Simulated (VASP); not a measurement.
A run of VASP 6.6.1:

The input INCAR:

```
PREC     = Accurate       # precision mode
ENCUT    = 600            # plane-wave cutoff, eV
EDIFF    = 1E-6           # SCF threshold, eV
ISMEAR   = 1              # smearing method
SIGMA    = 0.1            # smearing width, eV
LREAL    = F              # projectors in reciprocal space
LASPH    = T              # aspherical terms in the spheres
NELM     = 80             # most SCF steps
ALGO     = Normal         # electronic algorithm
ISIF     = 3              # what is computed and relaxed
LWAVE    = F              # write WAVECAR
LCHARG   = F              # write CHGCAR
METAGGA  = R2SCAN         # meta-GGA
LMIXTAU  = T            
IBRION   = 2              # ionic algorithm
NSW      = 90             # ionic steps
EDIFFG   = -0.01          # ionic threshold
KPAR     = 4
```

Contents of KPOINTS:

```
regular mesh
0
Gamma
  6 6 6
```

File POSCAR:

```
Nb4GaSe8
1.0
    0.0000000000      5.2100000000      5.2100000000
    5.2100000000      0.0000000000      5.2100000000
    5.2100000000      5.2100000000      0.0000000000
Nb Ga Se
4 1 8
Direct
    0.3969000000      0.3969000000      0.3969000000
    0.8093000000      0.3969000000      0.3969000000
    0.3969000000      0.3969000000      0.8093000000
    0.3969000000      0.8093000000      0.3969000000
    0.0000000000      0.0000000000      0.0000000000
    0.6357000000      0.6357000000      0.6357000000
    0.0929000000      0.6357000000      0.6357000000
    0.6357000000      0.6357000000      0.0929000000
    0.6357000000      0.0929000000      0.6357000000
    0.1344000000      0.1344000000      0.1344000000
    0.5968000000      0.1344000000      0.1344000000
    0.1344000000      0.1344000000      0.5968000000
    0.1344000000      0.5968000000      0.1344000000
```

Potentials or basis: VASP PAW PBE potentials, release 64 (Nb_sv, Ga_d, Se).

Run with:

```console
$ cat potpaw_PBE.64/Nb_sv/POTCAR potpaw_PBE.64/Ga_d/POTCAR potpaw_PBE.64/Se/POTCAR > POTCAR
$ mpirun -np 4 vasp_std > vasp.out
```

Hardware: 4 MPI ranks on Intel(R) Xeon(R) 6975P-C (Granite Rapids) (shared host).

Task: Estimate the wall time of this run.

Result: Wall time 20 min on 4 MPI ranks on Intel(R) Xeon(R) 6975P-C (Granite Rapids), with other jobs on the host, peak memory 0.81 GiB a rank. Counts: scf iterations 72, k points 16, ion steps 7.
